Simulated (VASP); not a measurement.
# TiPd3 (P1) in VASP: further runs

The runs below take TiPd3 through single point, with PBEsol.

All numbers are computed with VASP 6.6.1; they aren't measurements. Logs are shortened: lines on timing, memory, paths and dates and some standing lists are left out, and cuts for length are marked.

## Step 1: The crystal as given

The typed cell holds 4 atoms: a = 3.844 Å, b = 3.859 Å, c = 3.956 Å, α = 89.24°, β = 88.75°, γ = 90.83°.

## Step 2: Single point, PBEsol

INCAR reads:

```
SYSTEM = TiPd3
ALGO     = Normal         ! electronic algorithm
EDIFF    = 1E-6           ! SCF threshold, eV
ENCUT    = 520            ! plane-wave cutoff, eV
GGA      = PS             ! functional
ISIF     = 2              ! what is computed and relaxed
ISMEAR   = -1             ! smearing method
LASPH    = .True.         ! aspherical terms in the spheres
LCHARG   = .False.        ! write CHGCAR
LREAL    = .False.        ! projectors in reciprocal space
LWAVE    = .False.        ! write WAVECAR
NBANDS   = 29             ! bands
NELM     = 60             ! most SCF steps
PREC     = Accurate       ! precision mode
SIGMA    = 0.1            ! smearing width, eV
```

KPOINTS reads:

```
k-points
0
Gamma
  4 4 4
  0 0 0
```

POSCAR reads:

```
TiPd3
1.0
    3.8439100000     -0.0279700000      0.0426600000
   -0.0279700000      3.8583200000      0.0259900000
    0.0426600000      0.0259900000      3.9558900000
Ti Pd
1 3
Direct
    0.9943195164     -0.0027772893      0.9982775762
    0.9963900000      0.4975000000      0.5136600000
    0.4996400000      0.9959800000      0.4965300000
    0.5107100000      0.5031000000      0.9963000000
```

Potentials or basis: VASP PAW PBE potentials, release 64 (Ti_sv, Pd).

Command:

```
$ cat potpaw_PBE.64/Ti_sv/POTCAR potpaw_PBE.64/Pd/POTCAR > POTCAR
$ mpirun -np 1 vasp_std > vasp.out
```

OUTCAR:

```text
SYSTEM = TiPd3
   EDIFF = 1E-6
   ENCUT = 520
   GGA = PS
   ISIF = 2
   ISMEAR = -1
   LASPH = .True.
   LREAL = .False.
   NELM = 60
   PREC = Accurate

 ion  position               nearest neighbor table
   1  0.994  0.997  0.998-   4 2.64   2 2.70   3 2.71   4 2.72   2 2.74   3 2.75   4 2.76   4 2.77
                             3 2.78   2 2.79   3 2.80   2 2.83
   2  0.996  0.498  0.514-   4 2.64   3 2.70   1 2.70   3 2.71   3 2.73   1 2.74   3 2.76   4 2.78
                             1 2.79   4 2.80   4 2.81   1 2.83
   3  0.500  0.996  0.497-   2 2.70   2 2.71   1 2.71   4 2.73   2 2.73   1 2.75   2 2.76   4 2.76
                             4 2.76   1 2.78   1 2.80   4 2.80
   4  0.511  0.503  0.996-   2 2.64   1 2.64   1 2.72   3 2.73   3 2.76   1 2.76   3 2.76   1 2.77
                             2 2.78   2 2.80   3 2.80   2 2.81

  LATTYP: Found a triclinic cell.
 ALAT       =     5.4071889211
 B/A-ratio  =     0.7109513879
 C/A-ratio  =     1.0287570184
 COS(alpha) =     0.0055035554
 COS(beta)  =     0.5055999700
 COS(gamma) =     0.7006407614

  Lattice vectors:

 A1 = (  -3.8159400000,  -3.8303500000,  -0.0686500000)
 A2 = (  -3.8439100000,   0.0279700000,  -0.0426600000)
 A3 = (  -0.0146900000,  -3.8843100000,  -3.9818800000)

Analysis of symmetry for initial positions (statically):
=====================================================================
 Subroutine PRICEL returns:
 Original cell was already a primitive cell.

 Routine SETGRP: Setting up the symmetry group for a
 triclinic supercell.

 Subroutine GETGRP returns: Found  1 space group operations
 (whereof  1 operations were pure point group operations)
 out of a pool of  2 trial point group operations.

The static configuration has the point symmetry C_1 .

Analysis of symmetry for dynamics (positions and initial velocities):
=====================================================================
 Subroutine PRICEL returns:
 Original cell was already a primitive cell.

 Routine SETGRP: Setting up the symmetry group for a
 triclinic supercell.

 Subroutine GETGRP returns: Found  1 space group operations
 (whereof  1 operations were pure point group operations)
 out of a pool of  2 trial point group operations.

The dynamic configuration has the point symmetry C_1 .

 Subroutine INISYM returns: Found  1 space group operations
 (whereof  1 operations are pure point group operations),
 and found     1 'primitive' translations

----------------------------------------------------------------------------------------

[... 94 lines left out ...]
   ENCUT  =  520.0 eV  38.22 Ry    6.18 a.u.   7.15  7.17  7.36*2*pi/ulx,y,z
   NELM   =     60;   NELMIN=  2; NELMDL= -5     # of ELM steps
   EDIFF  = 0.1E-05   stopping-criterion for ELM
   LREAL  =      F    real-space projection
   EDIFFG = 0.1E-04   stopping-criterion for IOM
   NSW    =      0    number of steps for IOM
   IBRION =     -1    ionic relax: 0-MD 1-quasi-New 2-CG
   NFREE  =      0    steps in history (QN), initial steepest desc. (CG)
   ISIF   =      2    stress and relaxation
   ISYM   =      2    0-nonsym 1-usesym 2-fastsym
   POTIM  = 0.5000    time-step for ionic-motion
   TEBEG  =    0.0;   TEEND  =   0.0 temperature during run
   PSTRESS=    0.0 pullay stress
   NELECT =      42.0000    total number of electrons
   NUPDOWN=      -1.0000    fix difference up-down
   EMIN   =  10.00;   EMAX   =-10.00  energy-range for DOS
   EFERMI =   0.00;   METHOD = LEGACY
   ISMEAR =    -1;   SIGMA  =   0.10  broadening in eV -4-tet -1-fermi 0-gaus
   EFERMI_NEDOS =   21; number of points for ismear=-14 and -15
   IALGO  =     38    algorithm
   IMIX   =      4    mixing-type and parameters
     AMIX     =   0.40;   BMIX     =  1.00
     AMIX_MAG =   1.60;   BMIX_MAG =  1.00
  volume/ion in A,a.u.               =      14.66        98.96
  Fermi-wavevector in a.u.,A,eV,Ry     =   1.464595  2.767683 29.185023  2.145039
  Thomas-Fermi vector in A             =   2.580552
   LORBIT       =      0    0 simple, 1 ext, 2 COOP (PROOUT), +10 PAW based schemes
   GGA     = PS    functional components
   LHFCALC =     F    Hartree Fock is set to
   AEXX    =    0.0000 exact exchange contribution
   IVDW    =     0    specifies the selected vdW correction
   LEPSILON=     F    determine dielectric tensor
   LRPA    =     F    only Hartree local field effects (RPA)
 non-spin polarized calculation
  energy-cutoff  :      520.00
  volume of cell :       58.66
 maximum number of plane-waves:      1592
 NGX is ok and might be reduce to    30
   NGX = 15   NGY = 15   NGZ = 15

 number of electron      41.9999997 magnetization

 Free energy of the ion-electron system (eV)
  ---------------------------------------------------
  ext. energy  EPLUGINS =         0.00000000
  ---------------------------------------------------
  free energy    TOTEN  =       -28.85872028 eV

  energy without entropy =      -28.81064027  energy(sigma->0) =      -28.83468028

 E-fermi :  10.6021     XC(G=0): -13.1915

 val. band max:       10.5677264476   @ k =   0.5000  -0.0000  -0.0000
 cond. band min:      10.6352967312   @ k =   0.5000   0.5000   0.5000
 fundamental gap:      0.0675702836
 Fermi energy:        10.6021007951

 k-point     1 :       0.0000    0.0000    0.0000
  band No.  band energies     occupation
      1     -47.1899      2.00000
      2     -23.5040      2.00000
      3     -23.4966      2.00000
      4     -23.4936      2.00000
      5       2.7233      2.00000
      6       4.4948      2.00000
[... 757 lines left out ...]
     28      14.5499      0.00000
     29      18.9091      0.00000

 [... further k-points ...]
[... 5 lines left out ...]
  --------------------------------------------------------------------------------------
  -------------------------------------------------------------------------------------
  Total       -0.2765215     -0.5371343     -1.5742781      0.6751978     -0.5137845     -1.0125307
  in kB       -7.5529805    -14.6714290    -43.0002473     18.4425302    -14.0336465    -27.6565317
  external PRESSURE =     -21.7415523 kB  Pullay stress =       0.0000000 kB

 VOLUME and BASIS-vectors are now :
 -----------------------------------------------------------------------------
  energy-cutoff  :      520.00
  volume of cell :       58.66
      direct lattice vectors                 reciprocal lattice vectors
     3.843910000 -0.027970000  0.042660000     0.260196915  0.001905223 -0.002818460
    -0.027970000  3.858320000  0.025990000     0.001905223  0.259205583 -0.001723514
     0.042660000  0.025990000  3.955890000    -0.002818460 -0.001723514  0.252829333

 POSITION                                       TOTAL-FORCE (eV/Angst)
 -----------------------------------------------------------------------------------
      3.83677      3.84574      4.01741         0.139473      0.042422      0.057827
      3.83803      1.90500      2.08742         0.405064     -0.027729     -0.494495
      1.91390      3.84174      2.01142        -0.073794      0.165903     -0.008496
      1.99155      1.95273      3.97612        -0.470742     -0.180597      0.445164
 -----------------------------------------------------------------------------------
    total drift:                                0.000109      0.000215     -0.000163

  FREE ENERGIE OF THE ION-ELECTRON SYSTEM (eV)
  ---------------------------------------------------
  free  energy   TOTEN  =       -28.8587202831 eV

  energy  without entropy=      -28.8106402704  energy(sigma->0) =      -28.83468028
```

OSZICAR:

```text
N       E                     dE             d eps       ncg     rms          rms(c)
DAV:   1     0.371967581669E+03    0.37197E+03   -0.20864E+04  2088   0.158E+03
DAV:   2    -0.948646497725E+01   -0.38145E+03   -0.36400E+03  2148   0.410E+02
DAV:   3    -0.318021643619E+02   -0.22316E+02   -0.21636E+02  2516   0.989E+01
DAV:   4    -0.326070884763E+02   -0.80492E+00   -0.80194E+00  2635   0.163E+01
DAV:   5    -0.326293597196E+02   -0.22271E-01   -0.22269E-01  2533   0.268E+00    0.167E+01
DAV:   6    -0.300530505520E+02    0.25763E+01   -0.10749E+01  2223   0.312E+01    0.130E+01
DAV:   7    -0.297153330964E+02    0.33772E+00   -0.16222E+01  2490   0.305E+01    0.712E+00
DAV:   8    -0.289041165275E+02    0.81122E+00   -0.92104E-01  2359   0.940E+00    0.264E+00
DAV:   9    -0.289321780151E+02   -0.28061E-01   -0.60850E-01  2999   0.526E+00    0.248E+00
DAV:  10    -0.288616546227E+02    0.70523E-01   -0.15372E-01  2351   0.344E+00    0.558E-01
DAV:  11    -0.288597719357E+02    0.18827E-02   -0.50967E-03  2524   0.473E-01    0.303E-01
DAV:  12    -0.288594643340E+02    0.30760E-03   -0.88779E-04  2333   0.278E-01    0.243E-01
DAV:  13    -0.288587162647E+02    0.74807E-03   -0.15904E-03  2623   0.333E-01    0.342E-02
DAV:  14    -0.288587205292E+02   -0.42645E-05   -0.67854E-05  2351   0.604E-02    0.142E-02
DAV:  15    -0.288587202831E+02    0.24610E-06   -0.22744E-06  1935   0.160E-02
   1 F= -.28858720E+02 E0= -.28834680E+02  d E =-.480800E-01
```

stdout:

```text
POSCAR found type information on POSCAR TiPd
 POSCAR found :  2 types and       4 ions
 scaLAPACK will be used
 -----------------------------------------------------------------------------
|                                                                             |
|                                                                             |
|     You enforced a specific xc type in the INCAR file but a different       |
|     I HOPE YOU KNOW WHAT YOU ARE DOING!                                     |
|                                                                             |
 -----------------------------------------------------------------------------

 LDA part: xc-table for (Slater+PW92), standard interpolation
 POSCAR, INCAR and KPOINTS ok, starting setup
 FFT: planning ... GRIDC
 FFT: planning ... GRID_SOFT
 FFT: planning ... GRID
 WAVECAR not read
 entering main loop
```

Run time: 85 s. Hardware: 1 thread of AMD EPYC 7R13, shared host; peak memory 0.17 GiB.

Results:

| Property | Result |
| --- | --- |
| Free energy | -28.8587 eV |
| Pressure | -2.2 GPa |
| Largest force | 0.673 eV/Å |
| Band gap on the k mesh | none (metal or under the smearing width) |

Forces on the atoms (eV/Å):
```
Ti   0.139  0.042  0.058
Pd   0.405 -0.028 -0.494
Pd  -0.074  0.166 -0.008
Pd  -0.471 -0.181  0.445
```

Caveat: the k mesh is coarse (spacing up to 0.41 Å⁻¹), so the values aren't converged; the PAW data sets were made with another functional, which shifts forces and pressure a little.

[end of part 1 of 2]
